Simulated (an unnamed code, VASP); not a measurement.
# Cross-check of CuF2 (CuF2 monolayer) between VASP and the unnamed code, part 2 of 2

Wanted: the spread between two codes on one cell, functional and k mesh. The cell is taken from a series of runs on this material, whose earlier steps may have relaxed, scaled, displaced or heated it; both programs get it as it stands.

VASP 6.6.1 and the unnamed code.

So far: Starting point; the unnamed code: single point, r2SCAN, DFT+U.

### 3. VASP: single point, r2SCAN, DFT+U

Level of this step: r2SCAN, DFT+U (Cu d 3.9 eV), spin-polarised from a ferromagnetic start; plane waves and PAW (Cu, F) (VASP).

The same cell, functional, mesh and smearing now go to VASP, with its own data sets.

Lines of VASP's logs that name or quote its potential files are left out.

INCAR

```
SYSTEM = CuF2
PREC = Accurate
ENCUT = 580
EDIFF = 1E-06
NELM = 200
ISMEAR = -1
SIGMA = 0.03
LREAL = .FALSE.
ALGO = Normal
METAGGA = R2SCAN
LASPH = .TRUE.
NBANDS = 36
ISPIN = 2
MAGMOM = 0.82 0.82 0.08 0.08 0.07 0.07
LDAU = .TRUE.
LDAUTYPE = 2
LDAUL = 2 -1
LDAUU = 3.9 0
LDAUJ = 0 0
LDAUPRINT = 1
LMAXMIX = 4
LORBIT = 11
LWAVE = .FALSE.
LCHARG = .FALSE.
ISIF = 2
GGA_COMPAT = .FALSE.
LMIXTAU = .TRUE.
KPAR = 2
```

POSCAR

```
CuF2
1.0
    3.9567658800      3.7327980000      0.0000000000
    0.0000000000      7.4655960000      0.0000000000
    0.0000000000      0.0000000000     15.0000000000
Cu F
2 4
Direct
    0.0000000000      0.0000000000      0.5000000000
    0.0000000000      0.5000000000      0.5000000000
    0.5000000000      0.7500000000      0.5000000000
    0.5000000000      0.2500000000      0.5000000000
    0.0000000000      0.2500000000      0.5000000000
    0.0000000000      0.7500000000      0.5000000000
```

KPOINTS

```
Automatic mesh
0
Gamma
7 7 1
0 0 0
```

PAW data sets: Cu and F (PBE family, release 64).

The run is started by

```sh
$ mpirun -np 2 vasp_std
```

Numbers of over 12 decimals in the logs are rounded to 6 here.

Output:

```text
[banner, memory and clock lines left out]
running    2 mpi-ranks, on    1 nodes
 distrk:  each k-point on    1 cores,    2 groups
 distr:  one band on    1 cores,    1 groups

 POSCAR found type information on POSCAR CuF
 POSCAR found :  2 types and       6 ions
|                                                                             |
|               ----> ADVICE to this user running VASP <----                  |
|                                                                             |
|     You enforced a specific xc type in the INCAR file but a different       |
|     [... a line on the potential file left out ...]
|     I HOPE YOU KNOW WHAT YOU ARE DOING!                                     |
|                                                                             |

 LDA part: xc-table for (None), standard interpolation
 POSCAR, INCAR and KPOINTS ok, starting setup
 FFT: planning ... GRIDC
 FFT: planning ... GRID_SOFT
 FFT: planning ... GRID
 WAVECAR not read
 entering main loop
       N       E                     dE             d eps       ncg     rms          rms(c)
DAV:   1     0.540671011857E+03    0.54067E+03   -0.19482E+04  2304   0.120E+03
DAV:   2     0.565355341895E+02   -0.48414E+03   -0.43008E+03  2836   0.309E+02
DAV:   3    -0.537023616320E+02   -0.11024E+03   -0.10700E+03  3112   0.168E+02
DAV:   4    -0.587430054711E+02   -0.50406E+01   -0.50069E+01  3020   0.478E+01
DAV:   5    -0.588356960139E+02   -0.92691E-01   -0.92670E-01  2828   0.606E+00    0.149E+01
DAV:   6    -0.482878621900E+02    0.10548E+02   -0.35770E+01  3296   0.100E+02    0.533E+00
DAV:   7    -0.435085495950E+02    0.47793E+01   -0.52575E+00  3412   0.227E+01    0.381E+00
DAV:   8    -0.458882265089E+02   -0.23797E+01   -0.76616E-01  3260   0.196E+01    0.222E+00
DAV:   9    -0.425464786279E+02    0.33417E+01   -0.87987E-01  3264   0.152E+01    0.124E+00
DAV:  10    -0.427399151187E+02   -0.19344E+00   -0.27677E-01  3020   0.511E+00    0.445E-01
DAV:  11    -0.425422747100E+02    0.19764E+00   -0.42537E-02  2692   0.187E+00    0.175E-01
DAV:  12    -0.422570579764E+02    0.28522E+00   -0.55531E-02  2908   0.239E+00    0.133E-01
DAV:  13    -0.420999621205E+02    0.15710E+00   -0.20199E-02  2612   0.127E+00    0.954E-02
DAV:  14    -0.419461374176E+02    0.15382E+00   -0.97367E-02  2408   0.247E+00    0.140E-01
[...]
DAV:  33    -0.419315200222E+02    0.45764E-04   -0.90591E-06  2268   0.294E-02    0.880E-04
DAV:  34    -0.419315408104E+02   -0.20788E-04   -0.70995E-06  2112   0.263E-02    0.102E-03
DAV:  35    -0.419316231676E+02   -0.82357E-04   -0.10558E-05  2288   0.332E-02    0.554E-04
DAV:  36    -0.419316356658E+02   -0.12498E-04   -0.46821E-06  2112   0.224E-02    0.391E-04
DAV:  37    -0.419316408257E+02   -0.51599E-05   -0.33856E-06  2064   0.189E-02    0.194E-04
DAV:  38    -0.419316558733E+02   -0.15048E-04   -0.44235E-06  2104   0.213E-02    0.172E-04
DAV:  39    -0.419316605866E+02   -0.47132E-05   -0.35991E-06  2064   0.192E-02    0.792E-05
DAV:  40    -0.419316607214E+02   -0.13484E-06   -0.13439E-06  1896   0.121E-02
   1 F= -.41931661E+02 E0= -.41931661E+02  d E =-.111391E-10  mag=     2.0000
```

Parts of OUTCAR (step 3):

```text
ion  position               nearest neighbor table
   1  0.000  0.000  0.500-   5 1.87   6 1.87   3 1.98   4 1.98
   2  0.000  0.500  0.500-   5 1.87   6 1.87   4 1.98   3 1.98
   3  0.500  0.750  0.500-   2 1.98   1 1.98
   4  0.500  0.250  0.500-   1 1.98   2 1.98
   5  0.000  0.250  0.500-   1 1.87   2 1.87
   6  0.000  0.750  0.500-   1 1.87   2 1.87

  LATTYP: Found a base centered orthorhombic cell.
 ALAT       =     7.4655960000
 B/A-ratio  =     1.0600000000
 C/A-ratio  =     2.0092166787

 Subroutine GETGRP returns: Found  8 space group operations
 (whereof  8 operations were pure point group operations)

The static configuration has the point symmetry D_2h.

 Found     16 irreducible k-points:

   k-points           NKPTS =     16   k-points in BZ     NKDIM =     16   number of bands    NBANDS=     36

   dimension x,y,z NGX =    48 NGY =   60 NGZ =  120
   dimension x,y,z NGXF=    96 NGYF=  120 NGZF=  240

   ENCUT  =  580.0 eV  42.63 Ry    6.53 a.u.  10.68 14.66 29.46*2*pi/ulx,y,z

   NELECT =      50.0000    total number of electrons

 k-points in reciprocal lattice and weights: Automatic mesh
   0.00000000  0.00000000  0.00000000       0.020
   0.14285714  0.00000000  0.00000000       0.041
   0.28571429  0.00000000  0.00000000       0.041
   0.42857143  0.00000000  0.00000000       0.041
   0.00000000  0.14285714  0.00000000       0.082
   0.28571429  0.14285714  0.00000000       0.082
   0.42857143  0.14285714  0.00000000       0.082
  -0.42857143  0.14285714  0.00000000       0.041
   0.00000000  0.28571429  0.00000000       0.082
[...]
-0.42857143  0.42857143  0.00000000       0.082
  -0.28571429  0.42857143  0.00000000       0.041

atom =   1  type =  1  l = 2

 onsite density matrix

spin component  1

  0.9863 -0.0000 -0.0000 -0.0000 -0.0000
 -0.0000  0.9814 -0.0000  0.0000  0.0000
 -0.0000 -0.0000  0.9693  0.0000  0.0021
 -0.0000  0.0000  0.0000  0.9786 -0.0000
 -0.0000  0.0000  0.0021 -0.0000  1.0256

spin component  2

  0.9863  0.0000  0.0000 -0.0000  0.0000
  0.0000  0.9803  0.0000  0.0000  0.0000
  0.0000  0.0000  0.9608  0.0000 -0.0322
 -0.0000  0.0000  0.0000  0.9773  0.0000
  0.0000  0.0000 -0.0322  0.0000  0.1840

 occupancies and eigenvectors

  o =  0.1826  v =  0.0000  0.0000  0.0000  0.0000  0.0000  0.0000 -0.0000 -0.0413  0.0000 -0.9991      0.0000  0.0000  0.0000  0.0000  0.0000  0.0000  0.0000  0.0000  0.0000  0.0000
  o =  0.9621  v =  0.0000  0.0000  0.0000  0.0000  0.0000  0.0000 -0.0000 -0.9991 -0.0000  0.0413      0.0000  0.0000  0.0000  0.0000  0.0000  0.0000  0.0000  0.0000  0.0000  0.0000
  o =  0.9692  v =  0.0000 -0.0000  0.9993 -0.0000 -0.0364  0.0000  0.0000  0.0000  0.0000  0.0000      0.0000  0.0000  0.0000  0.0000  0.0000  0.0000  0.0000  0.0000  0.0000  0.0000
  o =  0.9773  v =  0.0000  0.0000  0.0000  0.0000  0.0000  0.0000 -0.0000 -0.0000  1.0000 -0.0000      0.0000  0.0000  0.0000  0.0000  0.0000  0.0000  0.0000  0.0000  0.0000  0.0000
  o =  0.9786  v =  0.0000  0.0000  0.0000  1.0000  0.0000  0.0000  0.0000  0.0000  0.0000  0.0000      0.0000  0.0000  0.0000  0.0000  0.0000  0.0000  0.0000  0.0000  0.0000  0.0000
  o =  0.9803  v =  0.0000  0.0000  0.0000  0.0000  0.0000  0.0000 -1.0000  0.0000 -0.0000  0.0000      0.0000  0.0000  0.0000  0.0000  0.0000  0.0000  0.0000  0.0000  0.0000  0.0000
  o =  0.9814  v =  0.0000 -1.0000 -0.0000  0.0000  0.0000  0.0000  0.0000  0.0000  0.0000  0.0000      0.0000  0.0000  0.0000  0.0000  0.0000  0.0000  0.0000  0.0000  0.0000  0.0000
  o =  0.9863  v =  0.0000  0.0000  0.0000  0.0000  0.0000  1.0000  0.0000  0.0000  0.0000  0.0000      0.0000  0.0000  0.0000  0.0000  0.0000  0.0000  0.0000  0.0000  0.0000  0.0000
  o =  0.9863  v =  1.0000  0.0000  0.0000  0.0000  0.0000  0.0000  0.0000  0.0000  0.0000  0.0000      0.0000  0.0000  0.0000  0.0000  0.0000  0.0000  0.0000  0.0000  0.0000  0.0000
  o =  1.0257  v =  0.0000  0.0000  0.0364  0.0000  0.9993  0.0000  0.0000  0.0000  0.0000  0.0000      0.0000  0.0000  0.0000  0.0000  0.0000  0.0000  0.0000  0.0000  0.0000  0.0000

atom =   2  type =  1  l = 2

 onsite density matrix

spin component  1

  0.9863 -0.0000  0.0000  0.0000  0.0000
 -0.0000  0.9814 -0.0000  0.0000 -0.0000
  0.0000 -0.0000  0.9693  0.0000  0.0021
  0.0000  0.0000  0.0000  0.9786  0.0000
  0.0000 -0.0000  0.0021  0.0000  1.0256

spin component  2

  0.9863  0.0000 -0.0000  0.0000 -0.0000
  0.0000  0.9803  0.0000  0.0000  0.0000
 -0.0000  0.0000  0.9608  0.0000 -0.0322
  0.0000  0.0000  0.0000  0.9773 -0.0000
 -0.0000  0.0000 -0.0322 -0.0000  0.1840

 occupancies and eigenvectors

  o =  0.1826  v =  0.0000  0.0000  0.0000  0.0000  0.0000  0.0000 -0.0000  0.0413 -0.0000  0.9991      0.0000  0.0000  0.0000  0.0000  0.0000  0.0000  0.0000  0.0000  0.0000  0.0000
  o =  0.9621  v =  0.0000  0.0000  0.0000  0.0000  0.0000  0.0000  0.0000  0.9991 -0.0000 -0.0413      0.0000  0.0000  0.0000  0.0000  0.0000  0.0000  0.0000  0.0000  0.0000  0.0000
  o =  0.9692  v =  0.0000 -0.0000  0.9993  0.0000 -0.0364  0.0000  0.0000  0.0000  0.0000  0.0000      0.0000  0.0000  0.0000  0.0000  0.0000  0.0000  0.0000  0.0000  0.0000  0.0000
  o =  0.9773  v =  0.0000  0.0000  0.0000  0.0000  0.0000  0.0000 -0.0000 -0.0000  1.0000  0.0000      0.0000  0.0000  0.0000  0.0000  0.0000  0.0000  0.0000  0.0000  0.0000  0.0000
  o =  0.9786  v =  0.0000 -0.0000  0.0000 -1.0000 -0.0000  0.0000  0.0000  0.0000  0.0000  0.0000      0.0000  0.0000  0.0000  0.0000  0.0000  0.0000  0.0000  0.0000  0.0000  0.0000
  o =  0.9803  v =  0.0000  0.0000  0.0000  0.0000  0.0000  0.0000  1.0000 -0.0000  0.0000  0.0000      0.0000  0.0000  0.0000  0.0000  0.0000  0.0000  0.0000  0.0000  0.0000  0.0000
  o =  0.9814  v =  0.0000 -1.0000 -0.0000  0.0000 -0.0000  0.0000  0.0000  0.0000  0.0000  0.0000      0.0000  0.0000  0.0000  0.0000  0.0000  0.0000  0.0000  0.0000  0.0000  0.0000
  o =  0.9863  v =  0.0000  0.0000  0.0000  0.0000  0.0000  1.0000  0.0000  0.0000  0.0000  0.0000      0.0000  0.0000  0.0000  0.0000  0.0000  0.0000  0.0000  0.0000  0.0000  0.0000
  o =  0.9863  v =  1.0000  0.0000  0.0000  0.0000  0.0000  0.0000  0.0000  0.0000  0.0000  0.0000      0.0000  0.0000  0.0000  0.0000  0.0000  0.0000  0.0000  0.0000  0.0000  0.0000
  o =  1.0257  v =  0.0000 -0.0000  0.0364 -0.0000  0.9993  0.0000  0.0000  0.0000  0.0000  0.0000      0.0000  0.0000  0.0000  0.0000  0.0000  0.0000  0.0000  0.0000  0.0000  0.0000

 average (electrostatic) potential at core
       1 -82.0703       2 -82.0703       3 -87.0089       4 -87.0089       5 -87.7290
       6 -87.7290

 E-fermi :  -5.6054

 spin component 1
 k-point     1 :       0.0000    0.0000    0.0000
  band No.  band energies     occupation
    ...
     22      -7.6099      1.00000
     23      -7.3830      1.00000
     24      -7.3275      1.00000
     25      -6.9545      1.00000
     26      -6.2342      1.00000
     27      -1.1748      0.00000
     28       0.9269      0.00000
     29       1.3149      0.00000
     30       2.6462      0.00000
     31       2.8645      0.00000
    ...

 k-point     2 :       0.1429    0.0000    0.0000
  band No.  band energies     occupation
    ...
     22      -7.6125      1.00000
     23      -7.4350      1.00000
     24      -7.3477      1.00000
     25      -7.0639      1.00000
     26      -6.5198      1.00000
     27      -0.8575      0.00000
     28       1.0783      0.00000
     29       1.5162      0.00000
     30       2.5983      0.00000
     31       2.7052      0.00000
    ...

 k-point     3 :       0.2857    0.0000    0.0000
  band No.  band energies     occupation
    ...
     22      -7.6184      1.00000
     23      -7.5114      1.00000
     24      -7.3213      1.00000
     25      -7.2899      1.00000
     26      -7.2703      1.00000
     27      -0.0305      0.00000
     28       1.5105      0.00000
     29       1.9665      0.00000
     30       2.1118      0.00000
     31       2.4869      0.00000
    ...

 k-point     4 :       0.4286    0.0000    0.0000
  band No.  band energies     occupation
    ...
     22      -7.8740      1.00000
     23      -7.6230      1.00000
     24      -7.5423      1.00000
     25      -7.3786      1.00000
     26      -7.2099      1.00000
     27       0.9403      0.00000
     28       1.5760      0.00000
     29       2.0830      0.00000
     30       2.3958      0.00000
     31       2.9624      0.00000
    ...

 k-point     5 :       0.0000    0.1429    0.0000
  band No.  band energies     occupation
    ...
     22      -7.6555      1.00000
     23      -7.3896      1.00000
     24      -7.3554      1.00000
     25      -7.0075      1.00000
     26      -6.3719      1.00000
     27      -1.0016      0.00000
     28       1.0078      0.00000
     29       1.4221      0.00000
     30       2.6047      0.00000
     31       2.8606      0.00000
    ...

 k-point     6 :       0.2857    0.1429    0.0000
  band No.  band energies     occupation
    ...
     22      -7.5964      1.00000
     23      -7.5275      1.00000
     24      -7.3045      1.00000
     25      -7.2409      1.00000
     26      -6.8758      1.00000
     27      -0.4144      0.00000
     28       1.3031      0.00000
     29       1.8226      0.00000
     30       2.0424      0.00000
     31       2.4691      0.00000
    ...

  Total       -8.8353512     -1.9966416     -0.1734274      0.0000000      0.0000000      0.0000000
  in kB      -31.9476047     -7.2196243     -0.6270933      0.0000000      0.0000000      0.0000000
  external PRESSURE =     -13.2647741 kB  Pullay stress =       0.0000000 kB

  energy-cutoff  :      580.00
  volume of cell :      443.09
      direct lattice vectors                 reciprocal lattice vectors
     3.956765880  3.732798000  0.000000000     0.252731658  0.000000000  0.000000000
     0.000000000  7.465596000  0.000000000    -0.126365829  0.133947779  0.000000000
     0.000000000  0.000000000 15.000000000     0.000000000  0.000000000  0.066666667

 POSITION                                       TOTAL-FORCE (eV/Angst)
 -----------------------------------------------------------------------------------
      0.00000      0.00000      7.50000         0.000000     -0.000000      0.000000
      0.00000      3.73280      7.50000         0.000000      0.000000      0.000000
      1.97838      7.46560      7.50000         0.000000      0.000000      0.000000
      1.97838      3.73280      7.50000         0.000000      0.000000      0.000000
      0.00000      1.86640      7.50000         0.000000      0.000000     -0.000000
      0.00000      5.59920      7.50000        -0.000000     -0.000000     -0.000000
 -----------------------------------------------------------------------------------
    total drift:                                0.000000     -0.000000     -0.000000

  FREE ENERGIE OF THE ION-ELECTRON SYSTEM (eV)
  ---------------------------------------------------
  free  energy   TOTEN  =       -41.9316607214 eV

  energy  without entropy=      -41.9316607214  energy(sigma->0) =      -41.93166072

 total charge
# of ion       s       p       d       tot
------------------------------------------
    1        0.290   0.313   9.013   9.616
    2        0.290   0.313   9.013   9.616
    3        1.729   4.372   0.000   6.100
    4        1.729   4.372   0.000   6.100
    5        1.729   4.406   0.000   6.134
    6        1.729   4.406   0.000   6.134
--------------------------------------------------
tot          7.495  18.181  18.025  43.701

 magnetization (x)
# of ion       s       p       d       tot
------------------------------------------
    1        0.007   0.008   0.853   0.867
    2        0.007   0.008   0.853   0.867
    3        0.005   0.071   0.000   0.076
    4        0.005   0.071   0.000   0.076
    5        0.005   0.058   0.000   0.063
    6        0.005   0.058   0.000   0.063
--------------------------------------------------
tot          0.034   0.274   1.706   2.013

[... 6 further parts left out ...]
```

### 4. Side by side

Known differences besides the potentials themselves: VASP starts from the moments at which the unnamed code ended; U acts on the PAW sphere in VASP and on atomic orbitals in the unnamed code, so only states and trends compare; VASP keeps PBE cores, the unnamed code makes them for the functional; the data sets hold 66 valence electrons in the unnamed code (on its default PAW (the set named soft_2) files) and 50 in VASP; the cutoff is 500 eV in the unnamed code and 580 eV in VASP; site moments are counted in spheres of each program's own size. Total energies have different zeros and are not compared.

The two programs side by side:

| quantity | unnamed code | VASP | difference |
| --- | --- | --- | --- |
| gap on the k mesh (eV) | 1.642 | 2.051 | -0.408 |
| total moment (μB) | 2.00 | 2.00 | 0.00 |
| moment on Cu1 (μB) | 0.82 | 0.87 | -0.04 |
| moment on Cu2 (μB) | 0.82 | 0.87 | -0.04 |
| moment on F3 (μB) | 0.08 | 0.08 | +0.01 |
| moment on F4 (μB) | 0.08 | 0.08 | +0.01 |
| moment on F5 (μB) | 0.07 | 0.06 | +0.01 |
| moment on F6 (μB) | 0.07 | 0.06 | +0.01 |

A gap on the mesh is an upper bound, since the band edges may lie between its points. Where the cell holds vacuum, a pressure given here is an average over it and none of the material.

### 5. Summary of results

* difference in gap on the k mesh (single point, r2SCAN, DFT+U): -0.41 eV

**Reading.** The difference in gap on the k mesh is -0.41 eV (single point, r2SCAN, DFT+U). The data sets hold unlike numbers of valence electrons (66 in the unnamed code and 50 in VASP), so part of the differences may come from the potentials. What causes the difference of the single point, r2SCAN, DFT+U pair stays open here. How closely two codes agree says nothing of how well the functional describes the real material.

[Lines on the potential files, build, host, timing and source positions are cut from VASP's logs without a mark.]

[Logs are printed without paths, hosts, clocks, repeated set-up lines and the standing remarks that a program may print on its own settings, such as how far it seeks lower states.]

[Hosts, paths, dates, database ids (printed as entryN), source tags and the programs' standing remarks are cut or masked in the printed files.]

[VASP runs that did not converge can be left out without a line of their own.]
